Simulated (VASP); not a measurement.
## CoRh2O4: structure and properties in VASP

Wanted: the relaxed cell of CoRh2O4 and its properties. The steps: full relaxation (r2SCAN), density, ELF and potential (r2SCAN), bands along the symmetry lines (r2SCAN), total and projected DOS (r2SCAN), volume scan with r2SCAN, fit for r2SCAN, independent-particle dielectric function (r2SCAN) and relaxing the atoms (r2SCAN), changed input. The start is a computed cell from the Materials Project.

Calculated with VASP 6.6.1; r2SCAN, spin-polarised from a ferromagnetic start; plane waves and PAW (Co, Rh_pv, O).

**Measured values to reproduce.**

“Spin order and dynamics in the diamond-lattice Heisenberg antiferromagnets CuRh2O4 and CoRh2O4” (2017, arxiv:1706.05881) reports for CoRh2O4, cubic spinel, by neutron powder diffraction, magnetic Rietveld (loose polycrystalline powder, 4 K): moment of Co (ordered moment per Co) 3.11 ± 0.05 μB [refined composition is Co1.1Rh1.9O4, slightly Co-rich].

This is a report of a sequence of runs, with most program output left out.

### Step 1. The starting structure

Before any relaxation, the start is as follows. The structure is cubic, space group Fd-3m (No. 227). Conventional cell: a = 8.504 Å, b = 8.504 Å, c = 8.504 Å, α = 90.00°, β = 90.00°, γ = 90.00°. Nearest to Co lie 4 O at 1.97 Å. Rh has 6 O at 2.05 Å nearest. O has 1 Co at 1.97 Å and 3 Rh at 2.05 Å nearest. Farther neighbours and most contacts between anions are not listed.

Structure file:

```xyz
14
Lattice="0.0000 4.2518 4.2518 4.2518 0.0000 4.2518 4.2518 4.2518 0.0000" Properties=species:S:1:pos:R:3 pbc="T T T"
Co    4.2518    4.2518    4.2518
Co    6.3777    6.3777    6.3777
Rh    3.1888    3.1888    1.0629
Rh    1.0629    1.0629    1.0629
Rh    3.1888    1.0629    3.1888
Rh    1.0629    3.1888    3.1888
O     5.2394    7.5160    5.2394
O     7.5160    7.5160    7.5160
O     5.2394    5.2394    7.5160
O     5.3901    5.3901    3.1135
O     5.3901    3.1135    5.3901
O     7.5160    5.2394    5.2394
O     3.1135    3.1135    3.1135
O     3.1135    5.3901    5.3901
```

### Step 2. Full relaxation (r2SCAN)

The start need not lie at this functional's minimum. ISIF = 3 frees volume, shape and positions, and EDIFFG sets the threshold on forces and stress at which the search stops. r2SCAN adds the kinetic-energy density, costs more than a GGA and is run with LASPH.

File INCAR:

```
SYSTEM = CoRh2O4
PREC = Accurate
ENCUT = 520
EDIFF = 1E-06
NELM = 100
ISMEAR = 0
SIGMA = 0.05
LREAL = .FALSE.
ALGO = Normal
METAGGA = R2SCAN
LASPH = .TRUE.
NBANDS = 89
ISPIN = 2
MAGMOM = 2 2 0.6 0.6 0.6 0.6 0 0 0 0 0 0 0 0
LMAXMIX = 4
LORBIT = 11
LWAVE = .FALSE.
LCHARG = .FALSE.
KPAR = 8
IBRION = 2
NSW = 60
ISIF = 3
EDIFFG = -0.01
```

File POSCAR:

```
CoRh2O4
1.0
    0.0000000000      4.2517911642      4.2517911642
    4.2517911642      0.0000000000      4.2517911642
    4.2517911642      4.2517911642      0.0000000000
Co Rh O
2 4 8
Direct
    0.5000000000      0.5000000000      0.5000000000
    0.7500000000      0.7500000000      0.7500000000
    0.1250000000      0.1250000000      0.6250000000
    0.1250000000      0.1250000000      0.1250000000
    0.1250000000      0.6250000000      0.1250000000
    0.6250000000      0.1250000000      0.1250000000
    0.8838629600      0.3484111100      0.8838629600
    0.8838629600      0.8838629600      0.8838629600
    0.8838629600      0.8838629600      0.3484111100
    0.3661370400      0.3661370300      0.9015889000
    0.3661370300      0.9015889000      0.3661370400
    0.3484111100      0.8838629600      0.8838629600
    0.3661370400      0.3661370300      0.3661370400
    0.9015889000      0.3661370400      0.3661370300
```

File KPOINTS:

```
Automatic mesh
0
Gamma
6 6 6
0 0 0
```

PAW data sets: Co, Rh_pv and O (PBE family, release 64).

Started as:

```bash
$ mpirun -np 8 vasp_std
```

Wall time 9.9 min (8 MPI ranks of Intel Xeon 6975P-C (Granite Rapids), shared host); peak memory 5.5 GiB.

The magnetic state follows from one typed start and may not be the lowest. Experiment finds antiferromagnetic order in this phase (below 25.68 K, arxiv:1706.05881), so this ferromagnetic run describes another state. The gap is read on the k-mesh alone, so it is an upper bound where the band edges lie off the mesh. Direct gaps are counted within one spin. The PAW data sets were made with PBE, which is usual practice but a small mismatch for other functionals. The run keeps the 48 symmetry operations of its start, so it cannot find a distortion of lower symmetry.

Little changed from the start: no atom moved by 0.005 Å and no cell edge by 0.1 %.

Numbers from this step:

| Item | Value |
| --- | --- |
| electrons | 126 |
| bands | 89 |
| irreducible k-points | 16 |
| symmetry operations | 48 |
| free energy (TOTEN) | -185.1216 eV |
| Fermi energy | 6.853 eV |
| pressure | 0.01259 GPa |
| moment of the cell, from the last line of the log | 6 μB |
| metallic | no |
| valence top at k | -0.3333, 0.3333, 0.1667 |
| conduction bottom at k | 0.5, 0.5, 0 |
| least direct gap on the k-mesh, within one spin | 1.272 eV |
| SCF cycles over all ionic steps | 46 |
| gap on the k-mesh | 1.158 eV |

Spin moment in the PAW sphere by atom:

| atom | spin moment in the PAW sphere (μB) |
| --- | --- |
| Co1 | 2.57 |
| Co2 | 2.57 |
| Rh3 | 0.06 |
| Rh4 | 0.06 |
| Rh5 | 0.06 |
| Rh6 | 0.06 |
| O7 | 0.06 |
| O8 | 0.06 |
| O9 | 0.06 |
| O10 | 0.06 |
| O11 | 0.06 |
| O12 | 0.06 |
| O13 | 0.06 |
| O14 | 0.06 |

It ends with a largest force of 0.010 eV/Å and a pressure of 0.01 GPa.

### Step 3. Density, ELF and potential (r2SCAN)

The relaxed cell gets a fresh self-consistent run, on a basis set for its own volume, to fix the density and to check the remaining stress.

Changes to INCAR since step 2:

```diff
@@ -17,7 +17,5 @@
 LWAVE = .FALSE.
-LCHARG = .FALSE.
-KPAR = 8
-IBRION = 2
-NSW = 60
-ISIF = 3
-EDIFFG = -0.01
+LCHARG = .TRUE.
+ISIF = 2
+LELF = .TRUE.
+LVHAR = .TRUE.
```

File POSCAR:

```
CoRh2O4
1.0
    0.0000000000      4.2533360942      4.2533360942
    4.2533360942      0.0000000000      4.2533360942
    4.2533360942      4.2533360942      0.0000000000
Co Rh O
2 4 8
Direct
    0.5000000000      0.5000000000      0.5000000000
    0.7500000000      0.7500000000      0.7500000000
    0.1250000000      0.1250000000      0.6250000000
    0.1250000000      0.1250000000      0.1250000000
    0.1250000000      0.6250000000      0.1250000000
    0.6250000000      0.1250000000      0.1250000000
    0.8838683737      0.3483948688      0.8838683737
    0.8838683737      0.8838683737      0.8838683737
    0.8838683737      0.8838683737      0.3483948688
    0.3661316263      0.3661316163      0.9016051412
    0.3661316163      0.9016051412      0.3661316263
    0.3483948688      0.8838683737      0.8838683737
    0.3661316263      0.3661316163      0.3661316263
    0.9016051412      0.3661316263      0.3661316163
```

KPOINTS is that of step 2.

Started as:

```bash
$ mpirun -np 8 vasp_std
```

Run time: 6.4 min. Hardware: 8 MPI ranks; peak memory 1.8 GiB; 41 min of CPU time.

With spin, VASP writes an ELF for each channel.

This step gave:

```
SCF cycles                                        : 23
bands                                             : 96
free energy (TOTEN)                               : -185.1219 eV
Fermi energy                                      : 6.907 eV
pressure                                          : -0.008405 GPa
moment of the cell, from the last line of the log : 6.000 μB
```

Valence electrons inside each PAW sphere by angular momentum. Sphere charges, by row:

| atom | s (e) | p (e) | d (e) | tot (e) |
| --- | --- | --- | --- | --- |
| Co1 | 0.337 | 0.41 | 7.105 | 7.852 |
| Co2 | 0.337 | 0.41 | 7.105 | 7.852 |
| Rh3 | 0.325 | 6.298 | 7.035 | 13.66 |
| Rh4 | 0.325 | 6.298 | 7.035 | 13.66 |
| Rh5 | 0.325 | 6.298 | 7.035 | 13.66 |
| Rh6 | 0.325 | 6.298 | 7.035 | 13.66 |
| O7 | 1.56 | 3.455 | 0 | 5.015 |
| O8 | 1.56 | 3.455 | 0 | 5.015 |
| O9 | 1.56 | 3.455 | 0 | 5.015 |
| O10 | 1.56 | 3.455 | 0 | 5.015 |
| O11 | 1.56 | 3.455 | 0 | 5.015 |
| O12 | 1.56 | 3.455 | 0 | 5.015 |
| O13 | 1.56 | 3.455 | 0 | 5.015 |
| O14 | 1.56 | 3.455 | 0 | 5.015 |

Spin density in the ac plane at fractional y = 0.348, with atoms of O within 0.2 Å of it.

Values in e/Å³, 9 rows by 16 columns, each cell a mean:
```
0.00 0.00 0.00 0.00 0.02 0.06 0.07 0.03 0.00 0.00 0.00 0.00 0.01 0.06 0.07 0.02
0.01 0.00 0.00 0.00 0.00 0.02 0.07 0.04 0.01 0.00 0.00 0.00 0.00 0.02 0.06 0.04
0.00 0.00 0.00 0.00 0.00 0.00 0.00 0.02 0.02 0.00 0.00 0.00 0.00 0.00 0.00 0.00
0.00 0.00 0.00 0.00 0.00 0.00 0.00 0.10 0.35 0.25 0.04 0.00 0.00 0.00 0.00 0.00
0.00 0.00 0.00 0.00 0.01 0.03 0.02 0.03 0.17 0.26 0.13 0.02 0.00 0.03 0.03 0.01
0.02 0.00 0.00 0.00 0.02 0.06 0.10 0.05 0.00 0.00 0.00 0.00 0.00 0.07 0.10 0.05
0.01 0.01 0.00 0.00 0.00 0.01 0.02 0.02 0.01 0.00 0.00 0.00 0.00 0.00 0.01 0.02
0.00 0.00 0.00 0.00 0.00 0.00 0.00 0.00 0.00 0.00 0.00 0.00 0.00 0.00 0.00 0.00
0.00 0.00 0.00 0.00 0.01 0.02 0.01 0.00 0.00 0.00 0.00 0.00 0.00 0.01 0.00 0.00
```
Columns run along a (6.0 Å), rows up along c (6.0 Å). Atoms in or near the plane, at fractional coordinates: O at (0.88, 0.88), O at (0.37, 0.90), O at (0.37, 0.37), O at (0.90, 0.37).

Valence density in the ac plane at fractional y = 0.348, with atoms of O within 0.2 Å of it. It is the smooth field of the valence electrons, not physical close to the nuclei.

Values in e/Å³, 9 rows by 16 columns, each cell a mean:
```
0.6 0.3 0.2 0.5 2.0 5.3 5.7 2.5 0.6 0.3 0.2 0.4 1.7 4.7 5.3 2.4
1.1 0.3 0.1 0.1 0.4 1.6 3.2 2.5 0.9 0.2 0.1 0.1 0.5 2.0 4.4 3.7
0.5 0.2 0.1 0.1 0.1 0.1 0.3 0.5 0.4 0.2 0.1 0.1 0.1 0.2 0.4 0.6
0.4 0.4 0.2 0.2 0.2 0.2 0.2 0.4 0.7 0.6 0.3 0.2 0.2 0.2 0.2 0.3
0.4 0.4 0.3 0.6 1.4 2.2 1.5 0.6 0.5 0.6 0.4 0.4 0.8 1.9 2.1 1.0
1.5 0.4 0.2 0.4 1.7 5.1 6.1 3.0 0.7 0.2 0.2 0.2 0.7 3.0 6.3 5.0
1.4 0.5 0.2 0.2 0.3 1.0 2.2 2.0 0.8 0.2 0.1 0.1 0.1 0.5 1.5 2.4
0.4 0.3 0.2 0.2 0.2 0.2 0.3 0.4 0.4 0.3 0.1 0.1 0.1 0.1 0.2 0.3
0.4 0.4 0.3 0.5 1.1 1.4 0.9 0.4 0.4 0.4 0.3 0.4 0.6 0.8 0.6 0.3
```
Columns run along a (6.0 Å), rows up along c (6.0 Å). Atoms in or near the plane, at fractional coordinates: O at (0.88, 0.88), O at (0.37, 0.90), O at (0.37, 0.37), O at (0.90, 0.37).

Electrostatic potential energy in the ac plane at fractional y = 0.348, with atoms of O within 0.2 Å of it. With pseudopotentials it is smooth inside the atoms' cores, unlike the true potential.

Values in eV, 9 rows by 16 columns, each cell a mean:
```
 -1   0   0   0 -19 -49 -48 -24  -1   0   0   0 -13 -47 -44 -22
 -6   2   3   3   1 -12 -29 -25  -3   3   3   3   1 -18 -38 -39
  0   2   3   4   3   2   0  -3  -3   0   2   3   4   3   1  -1
 -3  -2   0   2   3   2  -1  -8 -14 -12  -4   1   3   3   1   0
 -1  -2  -1  -1 -10 -21 -12  -4  -9 -12  -9  -3  -3 -17 -19  -6
-13   0   0   0 -16 -47 -51 -30  -2   0  -1   0  -2 -30 -50 -48
-11  -1   0   0   0  -7 -21 -18  -2   3   3   3   3   1 -12 -23
 -2  -1   0   0   0   0   0  -1  -1   0   2   3   3   3   2   0
 -2  -3  -1  -1  -7 -13  -5  -1  -3  -3  -1   1   0  -3  -1   0
```
Columns run along a (6.0 Å; values clipped at the 3rd and 97th percentile), rows up along c (6.0 Å). Atoms in or near the plane, at fractional coordinates: O at (0.88, 0.88), O at (0.37, 0.90), O at (0.37, 0.37), O at (0.90, 0.37).

In this run the pressure is -0.01 GPa, small enough to go on.

### Step 4. Bands along the symmetry lines (r2SCAN)

The mesh alone shows little of the dispersion and can miss band extrema, so KPOINTS_OPT adds a path through the symmetry points after the self-consistent cycle.

File INCAR:

```
SYSTEM = CoRh2O4
PREC = Accurate
ENCUT = 520
EDIFF = 1E-06
NELM = 100
ISMEAR = 0
SIGMA = 0.05
LREAL = .FALSE.
ALGO = Normal
METAGGA = R2SCAN
LASPH = .TRUE.
NBANDS = 107
ISPIN = 2
MAGMOM = 2.566 2.566 0.055 0.055 0.055 0.055 0.058 0.058 0.058 0.058 0.058 0.058 0.058 0.058
LMAXMIX = 4
LORBIT = 11
LWAVE = .FALSE.
LCHARG = .FALSE.
KPAR = 8
```

POSCAR is that of step 3.

KPOINTS is that of step 3.

File KPOINTS_OPT:

```
Line mode
12
Line-mode
Reciprocal
  0.00000000   0.00000000   0.00000000 GAMMA
  0.50000000   0.00000000   0.50000000 X

  0.50000000   0.00000000   0.50000000 X
  0.50000000   0.25000000   0.75000000 W

  0.50000000   0.25000000   0.75000000 W
  0.37500000   0.37500000   0.75000000 K

  0.37500000   0.37500000   0.75000000 K
  0.00000000   0.00000000   0.00000000 GAMMA

  0.00000000   0.00000000   0.00000000 GAMMA
  0.50000000   0.50000000   0.50000000 L

  0.50000000   0.50000000   0.50000000 L
  0.62500000   0.25000000   0.62500000 U

  0.62500000   0.25000000   0.62500000 U
  0.50000000   0.25000000   0.75000000 W

  0.50000000   0.25000000   0.75000000 W
  0.50000000   0.50000000   0.50000000 L

  0.50000000   0.50000000   0.50000000 L
  0.37500000   0.37500000   0.75000000 K

  0.62500000   0.25000000   0.62500000 U
  0.50000000   0.00000000   0.50000000 X
```

Started as:

```bash
$ mpirun -np 8 vasp_std
```

Elapsed: 16 min, on 8 MPI ranks; peak memory 7 GiB.

Spin-orbit coupling is off here; it would split degenerate levels.

Numbers from this step:

```
SCF cycles                        : 24
bands                             : 107
Fermi energy                      : 6.851 eV
pressure                          : 0.006116 GPa
least gap on mesh and path        : 1.108 eV
least direct gap on mesh and path : 1.205 eV
conduction bottom at k            : 0.4545, 0, 0.4545
```

Spin up. The electronic bands at the labelled points (eV, zero at the valence-band top; v1 is the highest filled band, c1 the lowest empty one):

| point | v4 | v3 | v2 | v1 | c1 | c2 | c3 | c4 |
| --- | --- | --- | --- | --- | --- | --- | --- | --- |
| Γ | -0.59 | -0.25 | -0.25 | -0.25 | 2.84 | 2.84 | 2.84 | 2.96 |
| 0.45 of the way | -0.53 | -0.26 | -0.21 | -0.21 | 2.23 | 2.45 | 2.65 | 2.65 |
| X | -0.15 | -0.15 | -0.01 | -0.01 | 1.52 | 1.52 | 2.13 | 2.13 |
| 0.55 of the way | -0.12 | -0.12 | -0.04 | -0.04 | 1.71 | 1.71 | 2.18 | 2.18 |
| W | -0.09 | -0.09 | -0.08 | -0.08 | 1.90 | 1.90 | 2.22 | 2.22 |
| 0.55 of the way | -0.16 | -0.10 | -0.08 | -0.05 | 1.83 | 1.90 | 2.23 | 2.23 |
| K | -0.22 | -0.11 | -0.09 | -0.05 | 1.80 | 1.89 | 2.23 | 2.24 |
| 0.45 of the way | -0.44 | -0.37 | -0.21 | -0.21 | 2.42 | 2.52 | 2.61 | 2.63 |
| Γ | -0.59 | -0.25 | -0.25 | -0.25 | 2.84 | 2.84 | 2.84 | 2.96 |
| 0.45 of the way | -0.56 | -0.28 | -0.28 | -0.26 | 2.64 | 2.72 | 2.72 | 2.76 |
| L | -0.56 | -0.29 | -0.29 | -0.28 | 2.38 | 2.49 | 2.49 | 2.55 |
| 0.45 of the way | -0.42 | -0.25 | -0.19 | -0.18 | 2.16 | 2.42 | 2.43 | 2.47 |
| U | -0.22 | -0.11 | -0.09 | -0.05 | 1.80 | 1.89 | 2.23 | 2.24 |
| 0.55 of the way | -0.15 | -0.10 | -0.08 | -0.05 | 1.84 | 1.91 | 2.23 | 2.23 |
| W | -0.09 | -0.09 | -0.08 | -0.08 | 1.90 | 1.90 | 2.22 | 2.22 |
| 0.45 of the way | -0.29 | -0.20 | -0.13 | -0.13 | 2.04 | 2.26 | 2.37 | 2.39 |
| L | -0.56 | -0.29 | -0.29 | -0.28 | 2.38 | 2.49 | 2.49 | 2.55 |
| 0.55 of the way | -0.38 | -0.22 | -0.16 | -0.15 | 2.09 | 2.34 | 2.40 | 2.43 |
| K | -0.22 | -0.11 | -0.09 | -0.05 | 1.80 | 1.89 | 2.23 | 2.24 |
| jump to U | -0.22 | -0.11 | -0.09 | -0.05 | 1.80 | 1.89 | 2.23 | 2.24 |
| 0.55 of the way | -0.16 | -0.12 | -0.03 | -0.01 | 1.59 | 1.61 | 2.15 | 2.15 |
| X | -0.15 | -0.15 | -0.01 | -0.01 | 1.52 | 1.52 | 2.13 | 2.13 |

Of the projections kept (Co, Rh, O), the largest for each band there; the rest of the weight can lie on other orbitals:

| point | v4 | v3 | v2 | v1 | c1 | c2 | c3 | c4 |
| --- | --- | --- | --- | --- | --- | --- | --- | --- |
| Γ | Rh 0.99 | Rh 0.87 | Rh 0.87 | Rh 0.87 | Rh 0.66 | Rh 0.66 | Rh 0.66 | Rh 0.65 |
| X | Rh 0.58 | Rh 0.58 | Rh 0.66 | Rh 0.66 | Rh 0.72 | Rh 0.72 | Rh 0.73 | Rh 0.73 |
| W | Rh 0.67 | Rh 0.67 | Rh 0.69 | Rh 0.69 | Rh 0.67 | Rh 0.67 | Rh 0.72 | Rh 0.72 |
| K | Rh 0.58 | Rh 0.70 | Rh 0.69 | Rh 0.67 | Rh 0.70 | Rh 0.67 | Rh 0.72 | Rh 0.72 |
| Γ | Rh 0.99 | Rh 0.87 | Rh 0.87 | Rh 0.87 | Rh 0.66 | Rh 0.66 | Rh 0.66 | Rh 0.65 |
| L | Rh 0.68 | Rh 0.84 | Rh 0.84 | Rh 0.69 | Rh 0.72 | Rh 0.68 | Rh 0.68 | Rh 0.69 |

Spin down. Electronic bands along the path, in eV, zero at the valence-band top; v1 is the highest filled band, c1 the lowest empty one:

| point | v4 | v3 | v2 | v1 | c1 | c2 | c3 | c4 |
| --- | --- | --- | --- | --- | --- | --- | --- | --- |
| Γ | -0.38 | -0.19 | -0.19 | -0.19 | 1.41 | 1.41 | 1.41 | 2.50 |
| 0.45 of the way | -0.32 | -0.22 | -0.20 | -0.20 | 1.41 | 1.41 | 1.89 | 1.92 |
| X | -0.25 | -0.25 | -0.13 | -0.13 | 1.16 | 1.16 | 1.51 | 1.51 |
| 0.55 of the way | -0.24 | -0.24 | -0.07 | -0.07 | 1.26 | 1.26 | 1.63 | 1.63 |
| W | -0.24 | -0.24 | -0.04 | -0.04 | 1.35 | 1.35 | 1.69 | 1.69 |
| 0.55 of the way | -0.31 | -0.16 | -0.08 | -0.03 | 1.30 | 1.40 | 1.65 | 1.72 |
| K | -0.34 | -0.10 | -0.09 | -0.06 | 1.29 | 1.41 | 1.67 | 1.72 |
| 0.45 of the way | -0.28 | -0.23 | -0.16 | -0.14 | 1.43 | 1.67 | 1.91 | 1.96 |
| Γ | -0.38 | -0.19 | -0.19 | -0.19 | 1.41 | 1.41 | 1.41 | 2.50 |
| 0.45 of the way | -0.30 | -0.23 | -0.22 | -0.22 | 1.51 | 1.51 | 1.62 | 2.24 |
| L | -0.22 | -0.22 | -0.12 | -0.12 | 1.74 | 1.74 | 1.81 | 1.81 |
| 0.45 of the way | -0.26 | -0.20 | -0.08 | -0.04 | 1.53 | 1.68 | 1.76 | 1.89 |
| U | -0.34 | -0.10 | -0.10 | -0.06 | 1.29 | 1.41 | 1.67 | 1.72 |
| 0.55 of the way | -0.30 | -0.17 | -0.07 | -0.03 | 1.30 | 1.39 | 1.65 | 1.72 |
| W | -0.24 | -0.24 | -0.04 | -0.04 | 1.35 | 1.35 | 1.69 | 1.69 |
| 0.45 of the way | -0.28 | -0.17 | -0.09 | -0.01 | 1.43 | 1.60 | 1.74 | 1.79 |
| L | -0.22 | -0.22 | -0.12 | -0.12 | 1.74 | 1.74 | 1.81 | 1.81 |
| 0.55 of the way | -0.27 | -0.19 | -0.07 | -0.03 | 1.47 | 1.67 | 1.74 | 1.82 |
| K | -0.34 | -0.10 | -0.09 | -0.06 | 1.29 | 1.41 | 1.67 | 1.72 |
| jump to U | -0.34 | -0.10 | -0.10 | -0.06 | 1.29 | 1.41 | 1.67 | 1.72 |
| 0.55 of the way | -0.29 | -0.20 | -0.12 | -0.10 | 1.18 | 1.22 | 1.56 | 1.57 |
| X | -0.25 | -0.25 | -0.13 | -0.13 | 1.16 | 1.16 | 1.51 | 1.51 |

Of the projections kept (Co, Rh, O), the largest for each band there; the rest of the weight can lie on other orbitals:

| point | v4 | v3 | v2 | v1 | c1 | c2 | c3 | c4 |
| --- | --- | --- | --- | --- | --- | --- | --- | --- |
| Γ | Co 0.92 | Rh 0.87 | Rh 0.87 | Rh 0.87 | Co 0.69 | Co 0.69 | Co 0.69 | Co 0.90 |
| X | Rh 0.69 | Rh 0.69 | Co 0.63 | Co 0.63 | Rh 0.60 | Rh 0.60 | Co 0.48 | Co 0.48 |
| W | Rh 0.54 | Rh 0.54 | Co 0.43 | Co 0.43 | Rh 0.48 | Rh 0.48 | Co 0.46 | Co 0.46 |
| K | Rh 0.71 | Co 0.47 | Rh 0.41 | Rh 0.43 | Rh 0.48 | Rh 0.53 | Co 0.50 | Co 0.58 |
| Γ | Co 0.92 | Rh 0.87 | Rh 0.87 | Rh 0.87 | Co 0.69 | Co 0.69 | Co 0.69 | Co 0.90 |
| L | Rh 0.72 | Rh 0.71 | Co 0.50 | Co 0.50 | Co 0.70 | Co 0.70 | Co 0.55 | Co 0.55 |

The path lowers the gap by 0.05 eV against the mesh alone, so a band edge lies off the mesh.

### Step 5. Total and projected DOS (r2SCAN)

Here the states are counted by energy and projected on the atoms. The mesh is finer than in the run before.

Changes to INCAR since step 4:

```diff
@@ -5,3 +5,3 @@
 NELM = 100
-ISMEAR = 0
+ISMEAR = -5
 SIGMA = 0.05
@@ -19 +19,2 @@
 KPAR = 8
+NEDOS = 2001
```

POSCAR is that of step 4.

File KPOINTS:

```
Automatic mesh
0
Gamma
8 8 8
0 0 0
```

Started as:

```bash
$ mpirun -np 8 vasp_std
```

Elapsed: 9.4 min, on 8 MPI ranks; peak memory 7.1 GiB; 60 min of CPU time.

Numbers from this step:

| Quantity | Value |
| --- | --- |
| irreducible k-points | 29 |
| Fermi energy | 6.601 eV |
| pressure | 0.005098 GPa |
| valence top at k | 0.5, 0.5, 0 |
| conduction bottom at k | 0.5, 0.5, 0 |
| least direct gap on the k-mesh, within one spin | 1.228 eV |
| gap on the k-mesh | 1.166 eV |

The density of states has structure finer than the step of the table below, so its rows give means over 0.5 eV, whole bins alone (the curve runs from -12.0 to 2.72 eV). Peaks (eV: height): total up -5.86: 19.1, -2.43: 17.4, -2.05: 14.6, -0.56: 17.0; total down -5.78: 14.0, -0.93: 12.9, -0.64: 14.7, -0.19: 18.4; Rh d up -5.86: 5.72, -2.43: 3.28, -0.56: 12.7, -0.19: 8.87; Rh d down -1.31: 7.42, -0.93: 8.03, -0.56: 9.06, -0.19: 10.4; Co d up -5.11: 1.99, -2.43: 10.4, -2.05: 10.5.

States under -12.0 eV and over 2.7 eV are left out. The density of states by energy, zero at the valence-band top; means over each step; 7 of 18 lines; values in states/eV/cell:

| energy (eV) | total up | total down | Rh d up | Rh d down | Co d up | Co d down | O p up |
| --- | --- | --- | --- | --- | --- | --- | --- |
| -9.0 | 0 | 0 | 0 | 0 | 0 | 0 | 0 |
| -8.5 | 0.116 | 0.0179 | 0.0261 | 0.00428 | 0.00123 | 4.3e-5 | 0.0423 |
| -8.0 | 0.766 | 0.440 | 0.166 | 0.104 | 0.0290 | 0.00385 | 0.290 |
| -7.5 | 1.48 | 1.26 | 0.302 | 0.292 | 0.0791 | 0.0210 | 0.588 |
| -7.0 | 6.26 | 4.05 | 1.19 | 0.883 | 0.395 | 0.0473 | 2.59 |
| -6.5 | 9.11 | 8.24 | 2.04 | 1.95 | 0.849 | 0.222 | 3.89 |
| -6.0 | 8.76 | 8.29 | 2.31 | 2.29 | 0.752 | 0.213 | 3.88 |
| -5.5 | 4.89 | 5.31 | 0.547 | 1.36 | 0.745 | 0.178 | 2.24 |
| -5.0 | 6.92 | 5.19 | 0.816 | 0.706 | 0.910 | 0.208 | 3.33 |
| -4.5 | 3.12 | 6.45 | 0.382 | 0.602 | 0.320 | 0.314 | 1.57 |
| -4.0 | 3.68 | 3.69 | 0.248 | 0.419 | 0.362 | 0.153 | 2.10 |
| -3.5 | 2.90 | 4.93 | 0.0830 | 0.238 | 0.151 | 0.164 | 1.87 |
| -3.0 | 2.73 | 0.154 | 0.686 | 0.00407 | 1.68 | 0.00433 | 0.123 |
| -2.5 | 8.22 | 0.145 | 1.71 | 0.0925 | 4.87 | 0.0129 | 0.784 |
| -2.0 | 9.31 | 1.40 | 1.92 | 0.920 | 5.77 | 0.118 | 0.861 |
| -1.5 | 3.09 | 4.99 | 1.59 | 3.42 | 0.613 | 0.509 | 0.535 |
| -1.0 | 5.61 | 8.42 | 3.55 | 5.31 | 0.570 | 1.66 | 0.884 |
| -0.5 | 9.84 | 10.6 | 7.00 | 5.83 | 0.574 | 3.27 | 1.46 |
| 0.0 | 5.19 | 6.41 | 3.39 | 3.09 | 0.261 | 1.95 | 1.11 |
| 0.5 | 0 | 0 | 0 | 0 | 0 | 0 | 0 |
| 1.0 | 0 | 0.157 | 0 | 0.0638 | 0 | 0.0454 | 0 |
| 1.5 | 0.237 | 5.60 | 0.138 | 1.68 | 0.00669 | 2.62 | 0.0258 |
| 2.0 | 2.45 | 5.73 | 1.44 | 1.29 | 0.0601 | 3.17 | 0.404 |

The gap on this mesh is 1.17 eV, over the 1.11 eV of the band run, since this mesh misses a band edge. In the top eV of the valence band the largest shares in the PAW spheres are Rh d 61 %, Co d 19 % and O p 13 %; in the lowest eV of the conduction band, Co d 43 %, Rh d 32 % and O p 9 %. The rest lies in smaller channels or between the spheres.

(Continued in part 2 of 2.)

[Lines on the potential files, build, host, timing and source positions are cut from VASP's logs without a mark.]

[Logs are printed without paths, hosts, clocks, repeated set-up lines and the standing remarks that a program may print on its own settings, such as how far it seeks lower states.]

[Hosts, paths, dates, database ids (printed as entryN), source tags and the programs' standing remarks are cut or masked in the printed files.]

[A measured line is paired with the nearest computed mode of its activity, which favours agreement.]

[In band tables of VASP the shares of atoms and orbitals are scaled to a sum of 1 inside the atoms' spheres.]
